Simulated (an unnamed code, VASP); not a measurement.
# PtSe2 (Sudovikovite): VASP beside the unnamed code, part 2 of 2

One calculation is typed for both programs; each brings its own data sets. How far apart do they land? The cell is taken from a series of runs on this material, whose earlier steps may have relaxed, scaled, displaced or heated it; both programs get it as it stands.

VASP 6.6.1 and the unnamed code.

So far: The starting structure; the unnamed code: zone-centre phonons, PBE with D3(BJ).

## Step 3: VASP: zone-centre phonons, PBE with D3(BJ)

Level of this step: PBE with D3(BJ); plane waves and PAW (Pt, Se) (VASP).

The same cell, functional, mesh and smearing now go to VASP, with its own data sets.

Lines of VASP's logs that name or quote its potential files are left out.

File INCAR:

```
SYSTEM = PtSe2
PREC = Accurate
ENCUT = 500
EDIFF = 1E-08
NELM = 120
ISMEAR = 1
SIGMA = 0.2
LREAL = .FALSE.
ALGO = Normal
GGA = PE
IVDW = 12
NBANDS = 17
LASPH = .TRUE.
LORBIT = 11
LWAVE = .FALSE.
LCHARG = .FALSE.
ISIF = 2
IBRION = 6
NFREE = 2
POTIM = 0.015
NSW = 1
GGA_COMPAT = .FALSE.
KPAR = 2
```

File POSCAR:

```
PtSe2
1.0
    3.7715927782      0.0000000000      0.0000000000
   -1.8857963891      3.2662951586      0.0000000000
    0.0000000000      0.0000000000      4.8190815790
Pt Se
1 2
Direct
    0.0000000000      0.0000000000      0.0000000000
    0.3333333333      0.6666666667      0.2656321340
    0.6666666667      0.3333333333      0.7343678660
```

File KPOINTS:

```
Automatic mesh
0
Gamma
15 15 8
0 0 0
```

PAW data sets: Pt and Se (PBE family, release 64).

Run with:

```sh
$ mpirun -np 2 vasp_std
```

Numbers of over 12 decimals in the logs are rounded to 6 here.

What it wrote:

```text
[banner, memory and clock lines left out]
running    2 mpi-ranks, on    1 nodes
 distrk:  each k-point on    1 cores,    2 groups
 distr:  one band on    1 cores,    1 groups

 POSCAR found type information on POSCAR PtSe
 POSCAR found :  2 types and       3 ions
 LDA part: xc-table for (Slater+PW92), standard interpolation
 POSCAR, INCAR and KPOINTS ok, starting setup
 FFT: planning ... GRIDC
 FFT: planning ... GRID_SOFT
 FFT: planning ... GRID
 WAVECAR not read
 entering main loop
       N       E                     dE             d eps       ncg     rms          rms(c)
DAV:   1     0.108250887123E+03    0.10825E+03   -0.99499E+03  6616   0.111E+03
DAV:   2    -0.103558498774E+02   -0.11861E+03   -0.11526E+03  8328   0.216E+02
DAV:   3    -0.148918755335E+02   -0.45360E+01   -0.44964E+01  7746   0.432E+01
DAV:   4    -0.149244618937E+02   -0.32586E-01   -0.32575E-01  8548   0.400E+00
DAV:   5    -0.149247866257E+02   -0.32473E-03   -0.32472E-03  7967   0.374E-01    0.121E+01
DAV:   6    -0.144243931622E+02    0.50039E+00   -0.45333E+00  6653   0.193E+01    0.777E+00
DAV:   7    -0.142109179062E+02    0.21348E+00   -0.85949E-01  6674   0.926E+00    0.381E+00
DAV:   8    -0.141975955956E+02    0.13322E-01   -0.55769E-02  7089   0.164E+00    0.828E-01
DAV:   9    -0.141950099534E+02    0.25856E-02   -0.79313E-03  7646   0.877E-01    0.186E-01
DAV:  10    -0.141951465071E+02   -0.13655E-03   -0.12724E-03  7640   0.223E-01    0.383E-02
DAV:  11    -0.141951502873E+02   -0.37802E-05   -0.39464E-05  8610   0.497E-02    0.268E-02
DAV:  12    -0.141951510685E+02   -0.78123E-06   -0.66598E-06  7042   0.186E-02    0.450E-03
DAV:  13    -0.141951512242E+02   -0.15565E-06   -0.87614E-07  8851   0.577E-03    0.137E-03
DAV:  14    -0.141951512803E+02   -0.56066E-07   -0.83772E-08  7099   0.217E-03    0.618E-04
DAV:  15    -0.141951513345E+02   -0.54220E-07   -0.10085E-08  6725   0.756E-04    0.125E-04
DAV:  16    -0.141951513397E+02   -0.52050E-08   -0.90309E-10  3571   0.221E-04
   1 F= -.15666291E+02 E0= -.15666769E+02  d E =0.143311E-02
[... from here on, the cycles between the ionic steps are left out ...]
   2 F= -.15664668E+02 E0= -.15665149E+02  d E =0.144363E-02
   3 F= -.15664668E+02 E0= -.15665149E+02  d E =0.144364E-02
   4 F= -.15664596E+02 E0= -.15665073E+02  d E =0.143147E-02
   5 F= -.15664596E+02 E0= -.15665073E+02  d E =0.143148E-02
   6 F= -.15665464E+02 E0= -.15665940E+02  d E =0.142775E-02
   7 F= -.15665464E+02 E0= -.15665940E+02  d E =0.142773E-02
   8 F= -.15665259E+02 E0= -.15665776E+02  d E =0.155184E-02
 Finite differences progress:
  Degree of freedom:   4/  4
  Displacement:        1/  2
  Total:               7/  8
 bond charge predicted
       N       E                     dE             d eps       ncg     rms          rms(c)
DAV:   1    -0.141926062509E+02    0.12043E-02   -0.67364E-01  6542   0.451E+00    0.322E-01
DAV:   2    -0.141943047007E+02   -0.16984E-02   -0.21251E-02  8232   0.852E-01    0.147E-01
DAV:   3    -0.141942826143E+02    0.22086E-04   -0.37706E-04  7445   0.182E-01    0.830E-02
DAV:   4    -0.141942793649E+02    0.32494E-05   -0.38033E-05  8356   0.606E-02    0.450E-02
DAV:   5    -0.141942837544E+02   -0.43894E-05   -0.10824E-05  7686   0.248E-02    0.514E-03
DAV:   6    -0.141942838267E+02   -0.72313E-07   -0.64560E-07  8072   0.551E-03    0.248E-03
DAV:   7    -0.141942838641E+02   -0.37477E-07   -0.14083E-07  7581   0.308E-03    0.678E-04
DAV:   8    -0.141942838763E+02   -0.12140E-07   -0.14243E-08  5793   0.976E-04    0.200E-04
DAV:   9    -0.141942838688E+02    0.74779E-08   -0.17694E-09  3523   0.323E-04
   9 F= -.15665107E+02 E0= -.15665535E+02  d E =0.128482E-02
 Finite differences progress:
  Degree of freedom:   4/  4
  Displacement:        2/  2
  Total:               8/  8
```

Hardware: 2 MPI ranks of AMD EPYC 7R43 (Zen 3), shared host.

OUTCAR, selected parts (step 3):

```text
ion  position               nearest neighbor table
   1  0.000  0.000  0.000-   2 2.53   3 2.53   2 2.53   3 2.53   3 2.53   2 2.53
   2  0.333  0.667  0.266-   1 2.53   1 2.53   1 2.53
   3  0.667  0.333  0.734-   1 2.53   1 2.53   1 2.53

  LATTYP: Found a hexagonal cell.
 ALAT       =     3.7715927782
 C/A-ratio  =     1.2777311503

 Subroutine GETGRP returns: Found 12 space group operations
 (whereof 12 operations were pure point group operations)

The static configuration has the point symmetry D_3d.

 Found    192 irreducible k-points:

   k-points           NKPTS =    192   k-points in BZ     NKDIM =    192   number of bands    NBANDS=     17

   dimension x,y,z NGX =    28 NGY =   28 NGZ =   36
   dimension x,y,z NGXF=    56 NGYF=   56 NGZF=   72

   ENCUT  =  500.0 eV  36.75 Ry    6.06 a.u.   6.88  6.88  8.79*2*pi/ulx,y,z

   NELECT =      22.0000    total number of electrons

 k-points in reciprocal lattice and weights: Automatic mesh
   0.00000000  0.00000000  0.00000000       0.001
   0.06666667  0.00000000  0.00000000       0.003
   0.13333333 -0.00000000  0.00000000       0.003
   0.20000000 -0.00000000  0.00000000       0.003
   0.26666667 -0.00000000  0.00000000       0.003
   0.33333333  0.00000000  0.00000000       0.003
   0.40000000  0.00000000  0.00000000       0.003
   0.46666667  0.00000000  0.00000000       0.003
   0.06666667  0.06666667  0.00000000       0.003
[...]
0.33333333  0.26666667  0.50000000       0.007
   0.33333333  0.33333333  0.50000000       0.001

 Edisp (eV)   -1.47145

 average (electrostatic) potential at core
       1 -68.3167       2 -52.5679       3 -52.5526

 E-fermi :   6.7174

 k-point     1 :       0.0000    0.0000    0.0000
  band No.  band energies     occupation
    ...
      6       2.9125      2.00000
      7       2.9125      2.00000
      8       4.2609      2.00000
      9       5.7058      2.00000
     10       5.7058      2.00000
     11       7.5061     -0.00000
     12       7.8259     -0.00000
     13       7.8259     -0.00000
     14      10.0738     -0.00000
     15      10.8497      0.00000
    ...

 k-point     2 :       0.0667    0.0000    0.0000
  band No.  band energies     occupation
    ...
      6       2.8502      2.00000
      7       2.8769      2.00000
      8       4.1565      2.00000
      9       5.4826      2.00000
     10       5.6289      2.00000
     11       7.0547     -0.03828
     12       7.8879     -0.00000
     13       8.1154     -0.00000
     14      10.4122     -0.00000
     15      11.1448      0.00000
    ...

 k-point     3 :       0.1333   -0.0000    0.0000
  band No.  band energies     occupation
    ...
      7       2.7856      2.00000
      8       3.8413      2.00000
      9       5.0866      2.00000
     10       5.4087      2.00000
     11       6.4465      2.06661
     12       8.0647     -0.00000
     13       8.3229     -0.00000
     14      11.1288      0.00000
     15      11.8381      0.00000
     16      13.4989      0.00000
    ...

 Edisp (eV)   -1.47082

  Total       0.14276     0.14276     0.16245     0.00000     0.00000     0.00000
  in kB       3.85267     3.85267     4.38404     0.00000     0.00000     0.00000
  external pressure =        4.03 kB  Pullay stress =        0.00 kB

  energy-cutoff  :      500.00
  volume of cell :       59.37
      direct lattice vectors                 reciprocal lattice vectors
     3.771592778  0.000000000  0.000000000     0.265139971  0.153078634  0.000000000
    -1.885796389  3.266295159  0.000000000     0.000000000  0.306157267  0.000000000
     0.000000000  0.000000000  4.819081579     0.000000000  0.000000000  0.207508419

 POSITION                                       TOTAL-FORCE (eV/Angst)
 -----------------------------------------------------------------------------------
      0.00000      0.00000      0.00000         0.000000      0.000000     -0.114716
     -0.00000      2.17753      1.26510        -0.000000      0.000000      0.154781
      1.88580      1.08877      3.53898        -0.000000      0.000000     -0.040065
 -----------------------------------------------------------------------------------
    total drift:                                0.000000      0.000000     -0.000078

  FREE ENERGIE OF THE ION-ELECTRON SYSTEM (eV)
  ---------------------------------------------------
  free  energy   TOTEN  =       -15.6651066429 eV

  energy  without entropy=      -15.6663914592  energy(sigma->0) =      -15.66553492

 Eigenvectors and eigenvalues of the dynamical matrix
 ----------------------------------------------------

   1 f  =    6.504897 THz    40.871474 2PiTHz  216.980014 cm-1    26.902081 meV
             X         Y         Z           dx          dy          dz
      0.000000  0.000000  0.000000     0.000000   -0.000000   -0.668907
     -0.000000  2.177530  1.280103     0.000000    0.000000    0.525625
      1.885796  1.088765  3.538979    -0.000000    0.000000    0.525625

   2 f  =    6.363962 THz    39.985952 2PiTHz  212.278919 cm-1    26.319220 meV
             X         Y         Z           dx          dy          dz
      0.000000  0.000000  0.000000     0.668892   -0.000003    0.000000
     -0.000000  2.177530  1.280103    -0.525635    0.000002   -0.000000
      1.885796  1.088765  3.538979    -0.525635    0.000002    0.000000

   3 f  =    6.363962 THz    39.985952 2PiTHz  212.278919 cm-1    26.319220 meV
             X         Y         Z           dx          dy          dz
      0.000000  0.000000  0.000000    -0.000003   -0.668892    0.000000
     -0.000000  2.177530  1.280103     0.000002    0.525635   -0.000000
      1.885796  1.088765  3.538979     0.000002    0.525635    0.000000

   4 f  =    6.145123 THz    38.610945 2PiTHz  204.979232 cm-1    25.414174 meV
             X         Y         Z           dx          dy          dz
      0.000000  0.000000  0.000000     0.000000   -0.000000    0.000000
     -0.000000  2.177530  1.280103     0.000000    0.000000    0.707107
      1.885796  1.088765  3.538979    -0.000000    0.000000   -0.707107

   5 f  =    4.819465 THz    30.281589 2PiTHz  160.760033 cm-1    19.931695 meV
             X         Y         Z           dx          dy          dz
      0.000000  0.000000  0.000000    -0.000000   -0.000000   -0.000000
     -0.000000  2.177530  1.280103    -0.707107    0.000002    0.000000
      1.885796  1.088765  3.538979     0.707107   -0.000002    0.000000

   6 f  =    4.819465 THz    30.281589 2PiTHz  160.760033 cm-1    19.931695 meV
             X         Y         Z           dx          dy          dz
      0.000000  0.000000  0.000000     0.000000   -0.000000   -0.000000
     -0.000000  2.177530  1.280103     0.000002    0.707107    0.000000
      1.885796  1.088765  3.538979    -0.000002   -0.707107   -0.000000

   7 f/i=    0.000327 THz     0.002054 2PiTHz    0.010903 cm-1     0.001352 meV
             X         Y         Z           dx          dy          dz
      0.000000  0.000000  0.000000     0.104766    0.735940   -0.000000
     -0.000000  2.177530  1.280103     0.066660    0.468257   -0.000000
      1.885796  1.088765  3.538979     0.066660    0.468257   -0.000000

   8 f/i=    0.000327 THz     0.002054 2PiTHz    0.010903 cm-1     0.001352 meV
             X         Y         Z           dx          dy          dz
      0.000000  0.000000  0.000000    -0.735940    0.104766   -0.000000
     -0.000000  2.177530  1.280103    -0.468257    0.066660   -0.000000
      1.885796  1.088765  3.538979    -0.468257    0.066660   -0.000000

   9 f/i=    0.000464 THz     0.002915 2PiTHz    0.015476 cm-1     0.001919 meV
             X         Y         Z           dx          dy          dz
      0.000000  0.000000  0.000000    -0.000000   -0.000000   -0.743346
     -0.000000  2.177530  1.280103    -0.000000   -0.000000   -0.472989
      1.885796  1.088765  3.538979    -0.000000   -0.000000   -0.472989

 ELASTIC MODULI CONTR FROM IONIC RELAXATION (kBar)
 Direction    XX          YY          ZZ          XY          YZ          ZX
 --------------------------------------------------------------------------------
 XX        -514.1213   -308.5719   -480.7917     -0.0000    214.7868      0.0000
 YY        -308.5719   -514.1213   -480.7917      0.0000   -214.7868     -0.0000
 ZZ        -480.7917   -480.7917   -561.9608      0.0000      0.0000     -0.0000
 XY          -0.0000      0.0000      0.0000   -102.7747      0.0000    214.7871
 YZ         214.7868   -214.7868      0.0000      0.0000   -448.8788     -0.0000
 ZX           0.0000     -0.0000     -0.0000    214.7871     -0.0000   -448.8800
 --------------------------------------------------------------------------------

 total charge
# of ion       s       p       d       tot
------------------------------------------
    1        0.675   0.678   8.029   9.383
    2        1.488   2.219   0.071   3.778
    3        1.488   2.219   0.071   3.778
--------------------------------------------------
tot          3.652   5.116   8.170  16.939

[... 3 further parts left out ...]
```

CONTCAR:

```
PtSe2
   1.00000000000000
     3.7715927782000001    0.0000000000000000    0.0000000000000000
    -1.8857963891000000    3.2662951586000002    0.0000000000000000
     0.0000000000000000    0.0000000000000000    4.8190815789999997
  Pt              Se
     1     2
Direct
     0.0000000000000000    0.0000000000000000    0.0000000000000000
     0.3333333332999971    0.6666666667000031    0.2625195077134141
     0.6666666667000030    0.3333333332999970    0.7343678659999995
```

Levels, forces or a CONTCAR printed for this step are those of its last displaced cell, not of the structure at rest.

## Step 4: Comparison

Known differences besides the potentials themselves: the data sets hold 50 valence electrons in the unnamed code (on its PAW soft_1 files) and 22 in VASP; the cutoff is 420 eV in the unnamed code and 500 eV in VASP; the unnamed code takes the dispersion share of the force constants at frozen C6 weights, VASP differentiates the full forces; VASP uses finite displacements, the unnamed code perturbation theory. Total energies have different zeros and are not compared.

The two programs side by side:

| quantity | unnamed code | VASP | difference |
| --- | --- | --- | --- |
| optical mode 1 to 2 (cm⁻¹) | 160.8 | 160.8 | +0.04 % |
| optical mode 3 (cm⁻¹) | 205.0 | 205.0 | +0.00 % |
| optical mode 4 to 5 (cm⁻¹) | 211.8 | 212.3 | -0.24 % |
| optical mode 6 (cm⁻¹) | 216.7 | 217.0 | -0.14 % |

Modes are paired by rising frequency, not by their patterns, so a pair may set unlike modes beside each other; they are those without the splitting of longitudinal modes.

## Step 5: Outcome

```yaml
r_m_s_difference_of_the_optical_zone_centre_modes_each_program_s_sorted_by_frequency_zone_centre_phonons_pbe_with_d3_bj: 0.33 cm⁻¹
```

What this shows: The r.m.s. difference of the optical zone-centre modes, each program's sorted by frequency is 0.33 cm⁻¹ (zone-centre phonons, PBE with D3(BJ)). The data sets hold unlike numbers of valence electrons (50 in the unnamed code and 22 in VASP), so part of the differences may come from the potentials. How closely two codes agree says nothing of how well the functional describes the real material.

[Lines on the potential files, build, host, timing and source positions are cut from VASP's logs without a mark.]

[Logs are printed without paths, hosts, clocks, repeated set-up lines and the standing remarks that a program may print on its own settings, such as how far it seeks lower states.]

[Hosts, paths, dates, database ids (printed as entryN), source tags and the programs' standing remarks are cut or masked in the printed files.]

[VASP runs that did not converge can be left out without a line of their own.]
